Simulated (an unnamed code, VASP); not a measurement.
# MoP in two plane-wave programs

Aim: how closely do two programs agree when they are given the same cell, functional and k mesh? The cell is taken from a series of runs on this material, whose earlier steps may have relaxed, scaled, displaced or heated it; both programs get it as it stands.

Program: the unnamed code. Level of theory: plane waves, with VASP 6.6.1 beside it; PBEsol. Results are calculated unless marked as measured.

**1. Set-up**

Symmetry: P-6m2, No. 187, hexagonal system. The conventional cell has a = 3.206 Å, b = 3.206 Å, c = 3.174 Å, α = 90.00°, β = 90.00°, γ = 120.00°. Mo has 6 P at 2.44 Å nearest. Nearest to P lie 6 Mo at 2.44 Å. Farther neighbours are not listed.

**2. The unnamed code: zone-centre phonons, PBEsol**

The unnamed code runs on its default PAW (the set named soft_2) files.

Second derivatives magnify differences that forces hide, and they need a tight electronic threshold.

Input file input.yaml:

```yaml
crystal:
  lattice:
    - [3.206452919, 0.0, 0.0]
    - [-1.6032264595, 2.7768696839, 0.0]
    - [0.0, 0.0, 3.1735087825]
  atoms:
    - { symbol: Mo, position: [0.0, 0.0, 0.0] }
    - { symbol: P, position: [0.3333333333, 0.6666666667, 0.5] }
kpoints:
  mp_grid: { grid: [16, 16, 12] }
hamiltonian:
  xc: pbesol
scf:
  occupations: { method: methfessel_paxton, width: 0.15 }
output:
  eigenvalues: true
phonons:
  method: dfpt
  qmesh: [2, 2, 2]
  temperatures: { t_max: 1000, t_step: 50 }
  qpath:
    path:
      - [[0.0, 0.0, 0.0], [0.5, 0.0, 0.0], [0.33333333, 0.33333333, 0.0], [0.0, 0.0, 0.0], [0.0, 0.0, 0.5], [0.5, 0.0, 0.5], [0.33333333, 0.33333333, 0.5], [0.0, 0.0, 0.5]]
      - [[0.5, 0.0, 0.5], [0.5, 0.0, 0.0]]
      - [[0.33333333, 0.33333333, 0.5], [0.33333333, 0.33333333, 0.0]]
    npoints: 10
basis:
  ecutwfc: 340
```

Launch:

```
$ dft run input.yaml --threads 4 --pin off --max-ram 7168MiB --backend cpu --events-out ev --progress --plain --runs-dir out
```

Numbers of over 12 decimals in the logs are rounded to 6 here.

The log of the run:

```text
Warning: basis.ecutwfc = 340 eV is below the records' recommended 420 eV, and the density's cutoff is lower with it unless basis.ecutrho_ratio is high enough to keep the records' density cutoff: compare with a run at a higher cutoff
Engine: dft, x86_64-unknown-linux-gnu
Pseudopotentials: kind: paw
Pseudopotential: Mo, paw, valence charge 14, recommended cutoff 420 eV (normal), Mo.paw
Pseudopotential: P, paw, valence charge 5, recommended cutoff 420 eV (normal), P.paw
Functional definition: PBEsol
  exchange = pbesol_x
  correlation = pbesol_c
Crystal: 2 atoms, lattice volume = 28.257 Å³
Basis set: ecut = 340 eV, 405 PW (Γ), exchange–correlation on 40×40×40 points (8 copies of the dense FFT grid, shifted against one another)
Bands: 14, of which v1, the nominal top of the filled ones, is band 10 counted from 1 (9 counted from 0)
Symmetry: 12 space group operations
k-points: 210 of 3072 (time reversal used)
Non-local potential: Mo, projectors of the file, l = 0: 3, l = 1: 2, l = 2: 2, l = 3: 1
Non-local potential: P, projectors of the file, l = 0: 2, l = 1: 2, l = 2: 2
PAW form: soft (Blöchl's): semilocal exchange-correlation on the pseudo side does not see the compensation charge
PAW frozen core: Mo, regenerated for the run's functional, and the local potential with it (the file was generated under x = pbe(κ = 0.804, μ = 0.219515), c = pbe(β = 0.066725))
PAW frozen core: P, regenerated for the run's functional, and the local potential with it (the file was generated under x = pbe(κ = 0.804, μ = 0.219515), c = pbe(β = 0.066725))
PAW one-centre angular grid: Mo, 590 points (default); XC on 64 Gauss nodes
PAW one-centre angular grid: P, 110 points (default); XC on 64 Gauss nodes
Initial density: superposition of atomic densities (neutral atoms: chi_scale 0, normalization atom), corrected by the library's trained network
Initial wavefunctions: pseudopotential atomic-orbital guess
Functional: x = pbesol(κ = 0.804, μ = 0.123457), c = pbesol(β = 0.046)
SCF iter   1: F=—  HF=-5639.020278 eV  |F-HF|=—  |Δ(HF+E_count)|=         —  Δρ=7.42e-3  dr2=6.49e-3  ethr=1.77e-3  ⟨swp⟩=5.0  Hψ=16963  notcnv=0
preconditioner: auto → none  [metal: Δε(μ)=0.032 eV  Ē_g=8.947 eV  σ=0.150 eV  W_gap=0.18  n_scr=8 (ndim 8)  ℏωp=23.2 eV  f_vac=0.000  D(μ)=0.89/eV (n_scr^D=8)  sad-step TF]
SCF iter   2: F=—  HF=-5639.020033 eV  |F-HF|=—  |Δ(HF+E_count)|=   2.45e-4  S|Δr|=    0.00e0  Δρ=4.28e-3  dr2=2.31e-3  ethr=3.41e-5  ⟨swp⟩=1.1  Hψ=4646  notcnv=0
SCF iter   3: F=—  HF=-5639.020068 eV  |F-HF|=—  |Δ(HF+E_count)|=   3.48e-5  S|Δr|=    0.00e0  Δρ=2.09e-4  dr2=6.85e-6  ethr=1.21e-5  ⟨swp⟩=2.3  Hψ=4333  notcnv=0
SCF iter   4: F=—  HF=-5639.020069 eV  |F-HF|=—  |Δ(HF+E_count)|=   8.27e-7  S|Δr|=    0.00e0  Δρ=4.35e-5  dr2=4.34e-7  ethr=3.61e-8  ⟨swp⟩=2.1  Hψ=4639  notcnv=0
SCF iter   5: F=—  HF=-5639.020068 eV  |F-HF|=—  |Δ(HF+E_count)|=   7.26e-8  S|Δr|=    0.00e0  Δρ=6.74e-6  dr2=1.02e-8  ethr=2.29e-9  ⟨swp⟩=2.6  Hψ=4822  notcnv=0
SCF iter   6: F=—  HF=-5639.020068 eV  |F-HF|=—  |Δ(HF+E_count)|=   2.43e-9  S|Δr|=    0.00e0  Δρ=1.53e-6  dr2=3.49e-10  ethr=5.35e-11  ⟨swp⟩=2.9  Hψ=4901  notcnv=0
SCF iter   7: F=-5639.020068 eV  HF=-5639.020068 eV  |F-HF|=9.09e-13  |Δ(HF+E_count)|=  4.82e-11  S|Δr|=    0.00e0  Δρ=2.39e-7  dr2=4.90e-12  ethr=1.00e-12  ⟨swp⟩=4.8  Hψ=14073  notcnv=0
SCF 1 converged in 7 iterations: F = -5639.020068 eV  dr2 = 4.90e-12
  greatest PAW one-centre occupation: 0.999 electrons in one spin orbital (limit 2), on the Mo atom at site 0 (counted from 0), in its partial waves of l = 0
phonons: the bands overlap, so this run is a metal and interpolates without the dipole-dipole term. If the crystal is really an insulator or semiconductor, its LO-TO splitting is missing
NSCF: frozen V_eff on 210 k-points
NSCF: frozen V_eff on 511 k-points
DFPT response loops at q = (0, 0, 0) (fractional): preconditioner auto → Kerker (q_TF=auto, 2.554 Å⁻¹) (partly filled bands, converged f_vac=0.000); β = 1.00, the filter's whole step (`scf.mixing.beta` (0.50) is not read by the response loops under this deck's `scf.mixing.preconditioner`; to damp them name `kerker` or `kerker_dos`, under which they read `scf.mixing.beta`, and type it under 1.00, their step now; both keys bind the ground state too); Broyden in place of MSR1
NSCF: frozen V_eff on 1022 k-points
DFPT response loops at q = (0, 0, -0.5) (fractional): mixed as the last ones told, above
NSCF: frozen V_eff on 1022 k-points
DFPT response loops at q = (0, -0.5, 0) (fractional): mixed as the last ones told, above
NSCF: frozen V_eff on 1022 k-points
DFPT response loops at q = (0, -0.5, -0.5) (fractional): mixed as the last ones told, above
SCF converged after 7 iterations
Stability not checked: this state was not tested for a lower state beside it, because cold or Methfessel-Paxton smearing, or corrected tetrahedra, fill the levels in a way that the test cannot read (fill_not_monotonic; see scf.lower_state_search)
Free energy (F): -5639.020068 eV
Harris-Foulkes:  -5639.020068 eV  (|F-HF|=9.09e-13)
Internal energy: -5639.020124 eV  (E = F + TS)
E sigma→0 (E₀):  -5639.020082 eV
Entropy (-TS):   0.000055 eV (0.028 meV/atom)
Fermi energy:    17.450502 eV
--- Per-component energies (eV) ---
  E_band       = -58.450523
  E_kinetic    = 518.295518
  E_local      = -1015.646022  (includes V_loc(G=0)·N_el)
  E_nonlocal   = 178.477533
  E_hartree    = 353.349515
  E_xc         = -246.413877
  E_vxc        = -293.134992  (∫ρ·V_xc dr)
  E_paw        = -3698.274112  (= ΣΔE_a)
  E_vpaw       = -153.141728  (= ΣTr[D̂ρ^β])
  E_aug_tail   = 0.000140  (compensation charges beyond the density's cutoff)
  E_ewald      = -1729.064214
  E_core_change = 0.255395  (= ΣΔE_core)
  E_smearing   = 0.000055  (= −TS)
  E_closure    = -0.000000  (closes the sum)
  Σ components = -5639.020068   (vs F -5639.020068, Δ=0.00e0)
--- Band table (eV; the first three rows and the last of 210) ---
  k-point 0: bands = [... 6 lower, 14.1200, 14.1200, 16.8058, 17.7691, 17.7691, 21.6981, 21.6981, 23.0269]
  k-point 1: bands = [... 6 lower, 14.1741, 14.1741, 16.7435, 17.4725, 17.4725, 21.9365, 21.9365, 23.1198]
  k-point 2: bands = [... 6 lower, 14.3262, 14.3262, 16.7767, 16.8473, 16.8473, 22.1642, 22.1642, 23.3785]
  k-point 209: bands = [... 6 lower, 11.6993, 14.2189, 16.0823, 19.0835, 20.9037, 21.4416, 21.8702, 22.8529]
--- Phonons (Γ-DFPT): 4 representative perturbations + reference (Σ response iterations 11) ---
  ASR residual: 9.251e-5 → 0.000e0 eV/Å²; symmetrization residual: 3.194e-6 eV/Å²
  ASR residual per site (eV/Å²): 9.25e-5 3.68e-5
  Γ frequencies (cm⁻¹): 0.00 0.00 0.00 407.19 409.49 409.49
--- Phonons (arbitrary-q DFPT): 4 irreducible q on the 2×2×2 mesh ---
  q = [0.0000, 0.0000, 0.0000] (star 1, of the zone-centre solve; hermiticity 4.42e-7, symmetrization 5.51e-14): -0.00 -0.00 0.00 407.19 409.49 409.49
  q = [0.0000, 0.0000, -0.5000] (star 1, 4 solved perturbations in 1442 linear systems a pass and spin channel, the states on 511 of 3072 k-point pairs; hermiticity 4.33e-8, symmetrization 1.48e-8): 201.68 201.68 274.13 305.64 305.64 446.32
  q = [0.0000, -0.5000, 0.0000] (star 3, 6 solved perturbations on 511 of 3072 k-point pairs; hermiticity 1.99e-4, symmetrization 1.44e-5): 125.98 206.11 234.01 356.78 388.84 443.48
  q = [0.0000, -0.5000, -0.5000] (star 3, 6 solved perturbations on 511 of 3072 k-point pairs; hermiticity 3.08e-5, symmetrization 1.04e-6): 179.54 220.51 242.66 351.98 399.49 422.45
  sum rule: each row above includes the acoustic sum rule's correction from the zone centre's row sums; it moved no ω² by more than (0.57 cm⁻¹)²
  mesh force constants: q→R imaginary residual 2.51e-17; ASR residual 9.251e-5 → 0.000e0 eV/Å²; symmetrization residual 1.421e-14 eV/Å²
  interpolated dispersion: 93 rows × 6 modes
  density of states and harmonic sums: on the 22×22×20 q-mesh, interpolated from the force constants of a 2×2×2 supercell (no non-analytic term)
  largest difference from the sums on the solved wave vectors: F 6.23e-2 eV, S 9.46e-5 and C_V 3.23e-5 eV/K
  zero-point energy: 0.108112 eV/cell   skipped modes (ω ≤ 0): 3   left out of the sums: 5.17e-5 of the cell's modes: C_V's classical limit lies that fraction below 3 k_B per atom; for a crystal, a wire or a layer, F and S can be off by more, and a phonons.interpolated_qmesh denser along its periods is the remedy for the sampling
```

Elapsed: 39 s, on 4 threads of Intel Xeon Platinum 8488C (Sapphire Rapids), shared host; peak memory 0.76 GiB.

Reading the cycles: dr2 is the Hartree energy of the density residual (eV), the measure of convergence; HF is the Harris–Foulkes estimate of the energy, which meets the free energy F at convergence.

(Part 1 of 2 ends here.)

[Lines on the potential files, build, host, timing and source positions are cut from VASP's logs without a mark.]

[Logs are printed without paths, hosts, clocks, repeated set-up lines and the standing remarks that a program may print on its own settings, such as how far it seeks lower states.]

[Hosts, paths, dates, database ids (printed as entryN), source tags and the programs' standing remarks are cut or masked in the printed files.]

[VASP runs that did not converge can be left out without a line of their own.]
